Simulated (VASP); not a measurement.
# SnPb3Se4 (P1) in VASP: single point with PBE

Aim: the single point of SnPb3Se4 with PBE.

All numbers are computed with VASP 6.6.1; they aren't measurements. Logs are shortened: lines on timing, memory, paths and dates and some standing lists are left out, and cuts for length are marked.

### Step 1. The cell of the first run

The typed cell holds 32 atoms: a = 6.018 Å, b = 12.156 Å, c = 12.154 Å, α = 90.00°, β = 90.02°, γ = 89.99°.

### Step 2. Single point, PBE, non-collinear spin, zero start, spin-orbit coupling

Input file INCAR:

```
PREC = Accurate ; ENCUT = 520
EDIFF = 1E-6 ; ISMEAR = -1
SIGMA = 0.01 ; LREAL = Auto
LASPH = True ; NELM = 150
ALGO = Normal ; ISIF = 2
LWAVE = False ; LCHARG = True
LNONCOLLINEAR = True ; MAGMOM = 0 0 0 0 0 0 0 0 0 0 0 0 0 0 0 0 0 0 0 0 0 0 0 0 0 0 0 0 0 0 0 0 0 0 0 0 0 0 0 0 0 0 0 0 0 0 0 0 0 0 0 0 0 0 0 0 0 0 0 0 0 0 0 0 0 0 0 0 0 0 0 0 0 0 0 0 0 0 0 0 0 0 0 0 0 0 0 0 0 0 0 0 0 0 0 0
LORBIT = 11 ; LSORBIT = True
GGA_COMPAT = False ; LORBMOM = True
GGA = PE ; LVHAR = True
NBANDS = 362 ; NCORE = 4
```

Input file KPOINTS:

```
regular mesh
0
Gamma
  2 1 1
```

Input file POSCAR:

```
SnPb3Se4
1.0
    6.0175100000      0.0005400000     -0.0010300000
    0.0010900000     12.1559400000     -0.0004900000
   -0.0020500000     -0.0004900000     12.1543300000
Se Sn Pb
16 4 12
Direct
    0.4989000000      0.9967900000      0.9974600000
    0.4994600000      0.2495400000      0.2502900000
    0.0001900000      0.0025900000      0.2471900000
    0.0001800000      0.2460700000      0.0036800000
    0.5005600000      0.9995100000      0.5042200000
    0.5005300000      0.2466100000      0.7507000000
    0.9980500000      0.9999000000      0.7538300000
    0.0003900000      0.2494600000      0.4968300000
    0.5003900000      0.5035700000      0.0000500000
    0.5002100000      0.7499300000      0.2464600000
    0.0003400000      0.4957100000      0.2499400000
    0.0010900000      0.7528300000      0.0003700000
    0.5000900000      0.4999200000      0.5003900000
    0.5002100000      0.7533900000      0.7531900000
    0.0004300000      0.4994900000      0.7503200000
    0.0000400000      0.7498600000      0.4999200000
    0.0017700000      0.9996800000      0.9999100000
    0.0009900000      0.2503800000      0.2497500000
    0.5013900000      0.9994300000      0.7512900000
    0.5000200000      0.7510800000      0.0010800000
    0.4995700000      0.0006300000      0.2500100000
    0.5005800000      0.2495300000      0.0000900000
    0.0005300000      0.0002900000      0.5003400000
    0.0008000000      0.2497900000      0.7500800000
    0.5006300000      0.2494700000      0.4997300000
    0.0005800000      0.5004400000      0.9999500000
    0.0004100000      0.7506000000      0.2500300000
    0.5004300000      0.5001900000      0.2495300000
    0.0009000000      0.4998900000      0.4997900000
    0.0006400000      0.7511800000      0.7513200000
    0.5007900000      0.5001200000      0.7500600000
    0.5009500000      0.7499500000      0.5011700000
```

Potentials or basis: VASP PAW PBE potentials, release 64 (Se, Sn_d, Pb_d).

On the command line:

```bash
$ cat potpaw_PBE.64/Se/POTCAR potpaw_PBE.64/Sn_d/POTCAR potpaw_PBE.64/Pb_d/POTCAR > POTCAR
$ mpirun -np 4 vasp_ncl > vasp.out
```

OUTCAR:

```text
PREC = Accurate
   ENCUT = 520
   EDIFF = 1E-6
   ISMEAR = -1
   LREAL = Auto
   LASPH = True
   NELM = 150
   ISIF = 2
   LNONCOLLINEAR = True
   LORBIT = 11
   LSORBIT = True
   GGA = PE

 ion  position               nearest neighbor table
   1  0.499  0.997  0.997-  20 2.99  17 2.99  19 2.99  17 3.03  21 3.07  22 3.07
   2  0.499  0.250  0.250-  18 3.00  18 3.02  21 3.03  25 3.03  22 3.04  28 3.05
   3  0.000  0.003  0.247-  21 3.01  17 3.01  18 3.01  21 3.01  27 3.06  23 3.08
   4  0.000  0.246  0.004-  18 2.99  17 3.00  22 3.01  22 3.01  24 3.08  26 3.09
   5  0.501  1.000  0.504-  19 3.00  23 3.01  23 3.01  32 3.03  25 3.04  21 3.09
   6  0.501  0.247  0.751-  19 3.00  24 3.01  24 3.01  22 3.03  25 3.05  31 3.08
[... 24 lines left out ...]
  31  0.501  0.500  0.750-  15 3.01  15 3.01  13 3.03   9 3.04  14 3.08   6 3.08
  32  0.501  0.750  0.501-  16 3.00  16 3.01   5 3.03  13 3.04  14 3.06  10 3.10

  LATTYP: Found a triclinic cell.
 ALAT       =     6.0175101124
 B/A-ratio  =     2.2538983078
 C/A-ratio  =     2.0198271305
 COS(alpha) =     0.0000785020
 COS(beta)  =     0.0003398349
 COS(gamma) =     0.4435149381

  Lattice vectors:

 A1 = (   6.0175100000,   0.0005400000,  -0.0010300000)
 A2 = (   6.0164200000, -12.1554000000,  -0.0005400000)
 A3 = (   0.0020500000,   0.0004900000, -12.1543300000)

Analysis of symmetry for initial positions (statically):
=====================================================================
 Subroutine PRICEL returns:
 Original cell was already a primitive cell.

 Routine SETGRP: Setting up the symmetry group for a
 triclinic supercell.

 Subroutine GETGRP returns: Found  1 space group operations
 (whereof  1 operations were pure point group operations)
 out of a pool of  2 trial point group operations.

The static configuration has the point symmetry C_1 .

Analysis of symmetry for dynamics (positions and initial velocities):
=====================================================================
 Subroutine PRICEL returns:
 Original cell was already a primitive cell.

 Routine SETGRP: Setting up the symmetry group for a
 triclinic supercell.

 Subroutine GETGRP returns: Found  1 space group operations
 (whereof  1 operations were pure point group operations)
 out of a pool of  2 trial point group operations.

The dynamic configuration has the point symmetry C_1 .

Analysis of structural, dynamic, and magnetic symmetry:
=====================================================================
 Subroutine PRICEL returns:
 Original cell was already a primitive cell.

 Routine SETGRP: Setting up the symmetry group for a
 triclinic supercell.

 Subroutine GETGRP returns: Found  1 space group operations
 (whereof  1 operations were pure point group operations)
[... 972 lines left out ...]
  2        -0.000  -0.000  -0.000
  3        -0.000   0.000  -0.000
  4         0.000  -0.000  -0.000
  5        -0.000   0.000  -0.000
  6         0.000  -0.000   0.000
[... 24 lines left out ...]
 31        -0.000  -0.000  -0.000
 32        -0.000   0.000  -0.000
 ----------------------------------------
           -0.000  -0.000  -0.000

 orbital moment (z)

 # of ion     p       d       tot
 ----------------------------------------
  1        -0.000  -0.000  -0.000
  2        -0.000  -0.000  -0.000
  3         0.000  -0.000  -0.000
  4        -0.000  -0.000  -0.000
  5        -0.000   0.000  -0.000
  6        -0.000  -0.000  -0.000
[... 24 lines left out ...]
 31        -0.000   0.000  -0.000
 32        -0.000  -0.000  -0.000
 ----------------------------------------
           -0.000   0.000   0.000

 Spin-Orbit-Coupling matrix elements

 Ion:    1  E_soc:     -0.0483170
 l=   1
     0.0000000    -0.0082223    -0.0080081
    -0.0082223     0.0000000    -0.0080336
    -0.0080081    -0.0080336     0.0000000
 l=   2
     0.0000000    -0.0000090     0.0000000    -0.0000084     0.0000403
    -0.0000090     0.0000000     0.0000383    -0.0000090     0.0000128
     0.0000000     0.0000383     0.0000000     0.0000322     0.0000000
    -0.0000084    -0.0000090     0.0000322     0.0000000     0.0000083
     0.0000403     0.0000128     0.0000000     0.0000083     0.0000000
 l=   3
     0.0000000     0.0000000     0.0000000     0.0000000     0.0000000     0.0000000     0.0000000
     0.0000000     0.0000000     0.0000000     0.0000000     0.0000000     0.0000000     0.0000000
     0.0000000     0.0000000     0.0000000     0.0000000     0.0000000     0.0000000     0.0000000
     0.0000000     0.0000000     0.0000000     0.0000000     0.0000000     0.0000000     0.0000000
[... 568 lines left out ...]
    -0.0978111    -0.0979133     0.0000000
 l=   2
     0.0000000    -0.0135445     0.0000000    -0.0135474    -0.0534037
    -0.0135445     0.0000000    -0.0400786    -0.0135436    -0.0133606
     0.0000000    -0.0400786     0.0000000    -0.0400520     0.0000000
    -0.0135474    -0.0135436    -0.0400520     0.0000000    -0.0133495
    -0.0534037    -0.0133606     0.0000000    -0.0133495     0.0000000
 l=   3
     0.0000000     0.0000000     0.0000000     0.0000000     0.0000000     0.0000000     0.0000000
     0.0000000     0.0000000     0.0000000     0.0000000     0.0000000     0.0000000     0.0000000
     0.0000000     0.0000000     0.0000000     0.0000000     0.0000000     0.0000000     0.0000000
     0.0000000     0.0000000     0.0000000     0.0000000     0.0000000     0.0000000     0.0000000
     0.0000000     0.0000000     0.0000000     0.0000000     0.0000000     0.0000000     0.0000000
     0.0000000     0.0000000     0.0000000     0.0000000     0.0000000     0.0000000     0.0000000

 total charge

# of ion       s       p       d       tot
------------------------------------------
    1        1.478   2.294   0.025   3.796
    2        1.477   2.306   0.023   3.806
    3        1.476   2.310   0.023   3.809
    4        1.476   2.310   0.023   3.809
    5        1.476   2.317   0.022   3.815
    6        1.476   2.317   0.022   3.814
[... 24 lines left out ...]
   31        1.441   0.575   9.851  11.866
   32        1.440   0.575   9.851  11.866
--------------------------------------------------
tot         46.266  46.610 158.565 251.441

 magnetization (x)

# of ion       s       p       d       tot
------------------------------------------
    1       -0.000  -0.000  -0.000  -0.000
    2        0.000   0.000  -0.000   0.000
    3       -0.000  -0.000  -0.000  -0.000
    4        0.000  -0.000  -0.000  -0.000
    5       -0.000  -0.000  -0.000  -0.000
    6       -0.000  -0.000  -0.000  -0.000
[... 24 lines left out ...]
   31        0.000   0.000   0.000   0.000
   32        0.000   0.000  -0.000   0.000
--------------------------------------------------
tot         -0.000   0.000   0.000  -0.000

 magnetization (y)

# of ion       s       p       d       tot
------------------------------------------
    1       -0.000   0.000   0.000   0.000
    2       -0.000  -0.000  -0.000  -0.000
    3       -0.000  -0.000  -0.000  -0.000
    4        0.000  -0.000  -0.000  -0.000
    5        0.000  -0.000   0.000  -0.000
    6        0.000   0.000   0.000   0.000
[... 24 lines left out ...]
   31       -0.000   0.000   0.000   0.000
   32        0.000  -0.000  -0.000  -0.000
--------------------------------------------------
tot         -0.000   0.000   0.000  -0.000

 magnetization (z)

# of ion       s       p       d       tot
------------------------------------------
    1        0.000   0.000   0.000   0.000
    2       -0.000  -0.000  -0.000  -0.000
    3        0.000   0.000   0.000   0.000
    4       -0.000  -0.000  -0.000  -0.000
    5       -0.000  -0.000   0.000   0.000
    6        0.000  -0.000   0.000  -0.000
[... 24 lines left out ...]
   31       -0.000  -0.000   0.000  -0.000
   32        0.000   0.000   0.000   0.000
--------------------------------------------------
tot         -0.000  -0.000   0.000  -0.000
```

stdout:

```text
POSCAR found type information on POSCAR SeSnPb
 POSCAR found :  3 types and      32 ions
 scaLAPACK will be used
 LDA part: xc-table for (Slater+PW92), standard interpolation
 POSCAR, INCAR and KPOINTS ok, starting setup
 FFT: planning ... GRIDC
 FFT: planning ... GRID_SOFT
 FFT: planning ... GRID
 WAVECAR not read
 entering main loop
```

Run time: 6.7 min. Hardware: 4 MPI ranks of Intel Xeon 6975P-C (Granite Rapids), shared host; peak memory 0.82 GiB.

What came out:

```
Free energy                                           : -126.7562 eV
Pressure                                              : 3.2 GPa
Largest force                                         : 0.335 eV/Å
Net moment                                            : 0.00 μB per cell
Valence electrons inside the program's atomic spheres : Se 3.80, 3.81, 3.82 (each value once); Sn 12.00, 11.99 (each value once); Pb 11.87, 11.88 (each value once)
```

Forces in eV/Å, atoms in the order of the input:
```
Se  -0.017 -0.240 -0.211
Se  -0.012 -0.033 -0.044
Se  -0.011  0.227 -0.213
Se  -0.005 -0.219  0.254
Se  -0.019 -0.073  0.255
Se  -0.018 -0.248  0.032
Se  -0.005  0.027  0.202
Se  -0.006 -0.045 -0.249
Se  -0.015  0.223 -0.050
Se  -0.016  0.029 -0.241
Se  -0.010 -0.284 -0.032
Se  -0.010  0.191  0.051
Se  -0.009  0.020  0.041
Se  -0.013  0.208  0.224
Se  -0.010 -0.066  0.034
Se  -0.001  0.027 -0.040
Sn   0.012  0.054  0.033
Sn   0.020  0.104  0.056
Sn   0.018  0.053 -0.126
Sn   0.004 -0.102  0.029
Pb   0.016 -0.028  0.100
Pb   0.008  0.122 -0.033
Pb   0.016 -0.031 -0.035
Pb   0.014  0.138 -0.050
Pb   0.008  0.080  0.042
Pb   0.015 -0.027 -0.038
Pb   0.008 -0.021  0.131
Pb   0.008  0.041  0.062
Pb   0.010  0.049  0.033
Pb   0.012 -0.106 -0.123
Pb   0.009 -0.017 -0.070
Pb   0.000 -0.054 -0.024
```

Moments on the atoms (μB; x, y, z):
```
Se  0.00 0.00 0.00
Se  0.00 0.00 0.00
Se  0.00 0.00 0.00
Se  0.00 0.00 0.00
Se  0.00 0.00 0.00
Se  0.00 0.00 0.00
Se  0.00 0.00 0.00
Se  0.00 0.00 0.00
Se  0.00 0.00 0.00
Se  0.00 0.00 0.00
Se  0.00 0.00 0.00
Se  0.00 0.00 0.00
Se  0.00 0.00 0.00
Se  0.00 0.00 0.00
Se  0.00 0.00 0.00
Se  0.00 0.00 0.00
Sn  0.00 0.00 0.00
Sn  0.00 0.00 0.00
Sn  0.00 0.00 0.00
Sn  0.00 0.00 0.00
Pb  0.00 0.00 0.00
Pb  0.00 0.00 0.00
Pb  0.00 0.00 0.00
Pb  0.00 0.00 0.00
Pb  0.00 0.00 0.00
Pb  0.00 0.00 0.00
Pb  0.00 0.00 0.00
Pb  0.00 0.00 0.00
Pb  0.00 0.00 0.00
Pb  0.00 0.00 0.00
Pb  0.00 0.00 0.00
Pb  0.00 0.00 0.00
```

Caveat: the k points lie up to 0.52 Å⁻¹ apart.
